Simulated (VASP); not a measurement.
# NaTl in VASP: a series of runs

Runs on NaTl. Level: PBEsol. Tasks: electric field gradients.

Everything below comes from runs of VASP 6.6.1. Logs are shortened: lines on timing, memory, paths and dates and some standing lists are left out, and cuts for length are marked.

### Step 1. The cell of the first run

Symmetry: R-3m, No. 166, trigonal system. Conventional cell: a = 5.230 Å, b = 5.230 Å, c = 13.198 Å, α = 90.00°, β = 90.00°, γ = 120.00°. Na (site symmetry 3m) has 10 Tl at 3.21 to 3.74 Å and 4 Na at 3.21 to 3.30 Å within 4.2 Å. Tl (site symmetry 3m) has 10 Na at 3.21 to 3.74 Å and 4 Tl at 3.21 to 3.30 Å within 4.2 Å.

### Step 2. Electric field gradients, PBEsol (equal xy, yz and zx shear strains of +2 %)

INCAR

```
SYSTEM = NaTl
ALGO = Normal
EDIFF = 1E-8
ENCUT = 520
GGA = PS
ISIF = 2
ISMEAR = -1
LASPH = .TRUE.
LCHARG = .FALSE.
LEFG = .TRUE.
LREAL = .FALSE.
LWAVE = .FALSE.
NBANDS = 28
NELM = 60
PREC = Accurate
SIGMA = 0.05
```

KPOINTS

```
k-points
0
G
  10 10 10
  0 0 0
```

POSCAR

```
NaTl
1.0
    0.0747060000      3.7726530000      3.7726530000
    3.7726530000      0.0747060000      3.7726530000
    3.7726530000      3.7726530000      0.0747060000
Na Tl
2 2
Direct
    0.5000000000      0.5000000000      0.5000000000
    0.7500000000      0.7500000000      0.7500000000
    0.0000000000      0.0000000000      0.0000000000
    0.2500000000      0.2500000000      0.2500000000
```

Potentials or basis: VASP PAW PBE potentials, release 64 (Na_pv, Tl_d).

On the command line:

```console
$ cat potpaw_PBE.64/Na_pv/POTCAR potpaw_PBE.64/Tl_d/POTCAR > POTCAR
$ mpirun -np 1 vasp_std > vasp.out
```

OUTCAR:

```text
SYSTEM = NaTl
   EDIFF = 1E-8
   ENCUT = 520
   GGA = PS
   ISIF = 2
   ISMEAR = -1
   LASPH = .TRUE.
   LREAL = .FALSE.
   NELM = 60
   PREC = Accurate

 ion  position               nearest neighbor table
   1  0.500  0.500  0.500-   4 3.21   4 3.21   4 3.21   4 3.30
   2  0.750  0.750  0.750-   3 3.21   3 3.21   3 3.21   3 3.30
   3  0.000  0.000  0.000-   2 3.21   2 3.21   2 3.21   4 3.21   4 3.21   4 3.21   4 3.30   2 3.30

   4  0.250  0.250  0.250-   3 3.21   3 3.21   3 3.21   1 3.21   1 3.21   1 3.21   3 3.30   1 3.30

  LATTYP: Found a trigonal (rhomboedric) cell.
 ALAT       =     5.3358600341
 COS(alpha) =     0.5197000882

  Lattice vectors:

 A1 = (   0.0747060000,   3.7726530000,   3.7726530000)
 A2 = (   3.7726530000,   0.0747060000,   3.7726530000)
 A3 = (   3.7726530000,   3.7726530000,   0.0747060000)

Analysis of symmetry for initial positions (statically):
=====================================================================
 Subroutine PRICEL returns:
 Original cell was already a primitive cell.

 Routine SETGRP: Setting up the symmetry group for a
 trigonal (rhombohedral) supercell.

 Subroutine GETGRP returns: Found 12 space group operations
 (whereof  6 operations were pure point group operations)
 out of a pool of 12 trial point group operations.

The static configuration has the point symmetry C_3v.
 The point group associated with its full space group is D_3d.

Analysis of symmetry for dynamics (positions and initial velocities):
=====================================================================
 Subroutine PRICEL returns:
 Original cell was already a primitive cell.

 Routine SETGRP: Setting up the symmetry group for a
 trigonal (rhombohedral) supercell.

 Subroutine GETGRP returns: Found 12 space group operations
 (whereof  6 operations were pure point group operations)
 out of a pool of 12 trial point group operations.

The dynamic configuration has the point symmetry C_3v.
 The point group associated with its full space group is D_3d.

 Subroutine INISYM returns: Found 12 space group operations
 (whereof  6 operations are pure point group operations),
 and found     1 'primitive' translations

----------------------------------------------------------------------------------------

                                     Primitive cell

  volume of cell :     104.2022

  direct lattice vectors                    reciprocal lattice vectors
     0.074706000  3.772653000  3.772653000    -0.136535748  0.133884569  0.133884569
     3.772653000  0.074706000  3.772653000     0.133884569 -0.136535748  0.133884569
     3.772653000  3.772653000  0.074706000     0.133884569  0.133884569 -0.136535748

  length of vectors
     5.335860034  5.335860034  5.335860034     0.233435571  0.233435571  0.233435571

  position of ions in fractional coordinates (direct lattice)
     0.500000000  0.500000000  0.500000000
     0.750000000  0.750000000  0.750000000
     0.000000000  0.000000000  0.000000000
     0.250000000  0.250000000  0.250000000

  ion indices of the primitive-cell ions
   primitive index   ion index
                 1           1
                 2           2
                 3           3
                 4           4

----------------------------------------------------------------------------------------

 KPOINTS: k-points

Automatic generation of k-mesh.
 Grid dimensions read from file:
 generate k-points for:   10   10   10

 Generating k-lattice:

  Cartesian coordinates                     Fractional coordinates (reciprocal lattice)
    -0.013653575  0.013388457  0.013388457     0.100000000 -0.000000000 -0.000000000
     0.013388457 -0.013653575  0.013388457    -0.000000000  0.100000000 -0.000000000
     0.013388457  0.013388457 -0.013653575    -0.000000000 -0.000000000  0.100000000

  Length of vectors
     0.023343557  0.023343557  0.023343557

  Shift w.r.t. Gamma in fractional coordinates (k-lattice)
     0.000000000  0.000000000  0.000000000

 Subroutine IBZKPT returns following result:
 ===========================================

 Found    116 irreducible k-points:

 Following reciprocal coordinates:
            Coordinates               Weight
  0.000000  0.000000  0.000000      1.000000
  0.100000  0.000000  0.000000      6.000000
  0.200000  0.000000  0.000000      6.000000
  0.300000  0.000000 -0.000000      6.000000
  0.400000 -0.000000 -0.000000      6.000000
  0.500000  0.000000  0.000000      3.000000
[... 16 lines left out ...]
  0.300000  0.300000  0.000000      6.000000
  0.400000  0.300000  0.000000     12.000000
 [... further k-points ...]
   k-points           NKPTS =    116   k-points in BZ     NKDIM =    116   number of bands    NBANDS=     28
   number of dos      NEDOS =    301   number of ions     NIONS =      4
   total plane-waves  NPLWV =  64000
   dimension x,y,z NGX =    40 NGY =   40 NGZ =   40
   dimension x,y,z NGXF=    80 NGYF=   80 NGZF=   80
   ions per type =               2   2
   NGX,Y,Z   is equivalent  to a cutoff of  12.46, 12.46, 12.46 a.u.
   NGXF,Y,Z  is equivalent  to a cutoff of  24.93, 24.93, 24.93 a.u.
 SYSTEM =  NaTl
   PREC   = accura    normal or accurate (medium, high low for compatibility)
   ISTART =      0    job   : 0-new  1-cont  2-samecut
   ICHARG =      2    charge: 1-file 2-atom 10-const
   ISPIN  =      1    spin polarized calculation?
   LNONCOLLINEAR =      F non collinear calculations
   LSORBIT =      F    spin-orbit coupling
   LASPH  =      T    aspherical Exc in radial PAW
   ENCUT  =  520.0 eV  38.22 Ry    6.18 a.u.   9.92  9.92  9.92*2*pi/ulx,y,z
   NELM   =     60;   NELMIN=  2; NELMDL= -5     # of ELM steps
   EDIFF  = 0.1E-07   stopping-criterion for ELM
   LREAL  =      F    real-space projection
   EDIFFG = 0.1E-06   stopping-criterion for IOM
   NSW    =      0    number of steps for IOM
   IBRION =     -1    ionic relax: 0-MD 1-quasi-New 2-CG
   NFREE  =      0    steps in history (QN), initial steepest desc. (CG)
   ISIF   =      2    stress and relaxation
   ISYM   =      2    0-nonsym 1-usesym 2-fastsym
   POTIM  = 0.5000    time-step for ionic-motion
   TEBEG  =    0.0;   TEEND  =   0.0 temperature during run
   PSTRESS=    0.0 pullay stress
   NELECT =      40.0000    total number of electrons
   NUPDOWN=      -1.0000    fix difference up-down
   EMIN   =  10.00;   EMAX   =-10.00  energy-range for DOS
   EFERMI =   0.00;   METHOD = LEGACY
   ISMEAR =    -1;   SIGMA  =   0.05  broadening in eV -4-tet -1-fermi 0-gaus
   EFERMI_NEDOS =   21; number of points for ismear=-14 and -15
   IALGO  =     38    algorithm
   IMIX   =      4    mixing-type and parameters
     AMIX     =   0.40;   BMIX     =  1.00
     AMIX_MAG =   1.60;   BMIX_MAG =  1.00
  volume/ion in A,a.u.               =      26.05       175.80
  Fermi-wavevector in a.u.,A,eV,Ry     =   1.189787  2.248371 19.260308  1.415593
  Thomas-Fermi vector in A             =   2.325886
   LORBIT       =      0    0 simple, 1 ext, 2 COOP (PROOUT), +10 PAW based schemes
   GGA     = PS    functional components
   LHFCALC =     F    Hartree Fock is set to
   AEXX    =    0.0000 exact exchange contribution
   IVDW    =     0    specifies the selected vdW correction
   LEPSILON=     F    determine dielectric tensor
   LRPA    =     F    only Hartree local field effects (RPA)
 non-spin polarized calculation
  energy-cutoff  :      520.00
  volume of cell :      104.20
 maximum number of plane-waves:      2842
   NGX = 19   NGY = 19   NGZ = 19

 number of electron      40.0000002 magnetization

 Free energy of the ion-electron system (eV)
  ---------------------------------------------------
  ext. energy  EPLUGINS =         0.00000000
  ---------------------------------------------------
  free energy    TOTEN  =        -8.58398957 eV

  energy without entropy =       -8.57360840  energy(sigma->0) =       -8.57879898

 E-fermi :   4.4976     XC(G=0):  -9.1822

 val. band max:        4.4941699056   @ k =   0.4000   0.2000   0.2000
 cond. band min:       4.5096419471   @ k =  -0.4000   0.1000  -0.0000
 fundamental gap:      0.0154720415
 Fermi energy:         4.4976245312

 k-point     1 :       0.0000    0.0000    0.0000
  band No.  band energies     occupation
      1     -20.3588      2.00000
      2     -20.3588      2.00000
      3     -20.3507      2.00000
      4     -20.3166      2.00000
      5     -20.3161      2.00000
      6     -20.3161      2.00000
[... 20 lines left out ...]
     27       9.3132      0.00000
     28       9.3132      0.00000

 k-point     2 :       0.1000    0.0000    0.0000
  band No.  band energies     occupation
      1     -20.3594      2.00000
      2     -20.3589      2.00000
      3     -20.3513      2.00000
      4     -20.3163      2.00000
      5     -20.3159      2.00000
      6     -20.3155      2.00000
[... 20 lines left out ...]
     27       9.0260      0.00000
     28       9.2163      0.00000

 k-point     3 :       0.2000    0.0000    0.0000
  band No.  band energies     occupation
      1     -20.3608      2.00000
      2     -20.3590      2.00000
      3     -20.3528      2.00000
      4     -20.3165      2.00000
      5     -20.3147      2.00000
      6     -20.3142      2.00000
[... 20 lines left out ...]
     27       8.8790      0.00000
     28       9.8067      0.00000

 k-point     4 :       0.3000    0.0000   -0.0000
  band No.  band energies     occupation
      1     -20.3623      2.00000
      2     -20.3591      2.00000
      3     -20.3546      2.00000
      4     -20.3167      2.00000
      5     -20.3132      2.00000
      6     -20.3127      2.00000
[... 578 lines left out ...]
     27      10.4785      0.00000
     28      11.4796      0.00000

 k-point    23 :       0.3000    0.3000    0.0000
  band No.  band energies     occupation
      1     -20.3651      2.00000
      2     -20.3617      2.00000
      3     -20.3475      2.00000
      4     -20.3251      2.00000
      5     -20.3100      2.00000
      6     -20.3095      2.00000
[... 20 lines left out ...]
     27      10.9620      0.00000
     28      10.9836      0.00000

 k-point    24 :       0.4000    0.3000    0.0000
  band No.  band energies     occupation
      1     -20.3667      2.00000
      2     -20.3624      2.00000
      3     -20.3458      2.00000
      4     -20.3273      2.00000
      5     -20.3087      2.00000
      6     -20.3085      2.00000
[... 20 lines left out ...]
     27      11.1248      0.00000
     28      11.8660      0.00000

 [... further k-points ...]

------------------------ aborting loop because EDIFF is reached ----------------------------------------

  FORCE on cell =-STRESS in cart. coord.  units (eV):
  Direction    XX          YY          ZZ          XY          YZ          ZX
  --------------------------------------------------------------------------------------
  -------------------------------------------------------------------------------------
  Total        0.0767972      0.0767972      0.0767972     -0.2323829     -0.2323829     -0.2323829
  in kB        1.1808074      1.1808074      1.1808074     -3.5730381     -3.5730381     -3.5730381
  external PRESSURE =       1.1808074 kB  Pullay stress =       0.0000000 kB

 VOLUME and BASIS-vectors are now :
 -----------------------------------------------------------------------------
  energy-cutoff  :      520.00
  volume of cell :      104.20
      direct lattice vectors                 reciprocal lattice vectors
     0.074706000  3.772653000  3.772653000    -0.136535748  0.133884569  0.133884569
     3.772653000  0.074706000  3.772653000     0.133884569 -0.136535748  0.133884569
     3.772653000  3.772653000  0.074706000     0.133884569  0.133884569 -0.136535748

 POSITION                                       TOTAL-FORCE (eV/Angst)
 -----------------------------------------------------------------------------------
      3.81001      3.81001      3.81001         0.002630      0.002630      0.002630
      5.71501      5.71501      5.71501        -0.002630     -0.002630     -0.002630
      0.00000      0.00000      0.00000        -0.009344     -0.009344     -0.009344
      1.90500      1.90500      1.90500         0.009344      0.009344      0.009344
 -----------------------------------------------------------------------------------
    total drift:                               -0.000000      0.000000      0.000000

  FREE ENERGIE OF THE ION-ELECTRON SYSTEM (eV)
  ---------------------------------------------------
  free  energy   TOTEN  =        -8.5839895673 eV

  energy  without entropy=       -8.5736083989  energy(sigma->0) =       -8.57879898

 Electric field gradients (V/A^2)
---------------------------------------------------------------------
 ion       V_xx      V_yy      V_zz      V_xy      V_xz      V_yz
---------------------------------------------------------------------
   1       0.000    -0.000     0.000     0.185     0.185     0.185
   2       0.000    -0.000     0.000     0.185     0.185     0.185
   3      -0.000     0.000    -0.000    16.295    16.295    16.295
   4      -0.000     0.000    -0.000    16.295    16.295    16.295
---------------------------------------------------------------------

 Electric field gradients after diagonalization (V/A^2)
 (convention: |V_zz| > |V_xx| > |V_yy|)
----------------------------------------------------------------------
 ion       V_xx      V_yy      V_zz     asymmetry (V_yy - V_xx)/ V_zz
----------------------------------------------------------------------
   1      -0.185    -0.185     0.371       0.000
   2      -0.185    -0.185     0.371       0.000
   3     -16.295   -16.295    32.589       0.000
   4     -16.295   -16.295    32.589       0.000
----------------------------------------------------------------------

           NMR quadrupolar parameters

 Cq : quadrupolar parameter    Cq=e*Q*V_zz/h
 eta: asymmetry parameters     (V_yy - V_xx)/ V_zz
 Q  : nuclear electric quadrupole moment in mb (millibarn)
----------------------------------------------------------------------
 ion       Cq(MHz)       eta       Q (mb)
----------------------------------------------------------------------
   1       0.001       0.000       1.000
   2       0.001       0.000       1.000
   3       0.079       0.000       1.000
   4       0.079       0.000       1.000
----------------------------------------------------------------------
```

Wall time 4 min (1 thread of Intel Xeon (Emerald Rapids), shared host); peak memory 0.43 GiB.

What came out:

* Free energy: -8.5840 eV
* Pressure: 0.1 GPa
* Largest force: 0.016 eV/Å
* Band gap on the k mesh: zero (bands 20 and 21 overlap by 1.24 eV)
* Largest electric field gradient by atom: Na +0.4; Tl +32.6 V/Å²

Forces in eV/Å, atoms in the order of the input:
```
Na   0.003  0.003  0.003
Na  -0.003 -0.003 -0.003
Tl  -0.009 -0.009 -0.009
Tl   0.009  0.009  0.009
```

Levels at points of the mesh, in eV from the Fermi level:
```tsv
k point	band 17	band 18	band 19	band 20	band 21	band 22	band 23	band 24
(0.00, 0.00, 0.00)	-8.97	-2.84	0.75	0.86	0.86	1.52	1.77	1.77
(0.50, 0.00, 0.00)	-7.63	-5.67	-1.32	-0.40	-0.38	2.20	2.30	3.21
(0.50, 0.50, 0.00)	-6.65	-6.55	-1.69	-1.56	-0.25	-0.07	6.05	6.08
(0.50, 0.50, 0.50)	-7.77	-5.62	-1.17	-0.27	-0.27	2.39	2.39	3.37
```

Electric field gradients, principal values (V/Å²):
```csv
atom,least,middle,greatest (by size)
1 Na,-0.185,-0.185,0.371
2 Na,-0.185,-0.185,0.371
3 Tl,-16.295,-16.295,32.589
4 Tl,-16.295,-16.295,32.589
```

Caveat: the cell differs from its parent crystal (equal xy, yz and zx shear strains of +2 %); without QUAD_EFG the Cq values of the log hold for a quadrupole moment of 1 mb, not for the nuclei; the PAW data sets were made with another functional, which shifts forces and pressure a little; spin-orbit coupling is left out, which moves the levels of the heavy elements.

(Continued in part 2 of 3.)

The gap in the log of VASP goes by the Fermi energy; the results here count the filled bands.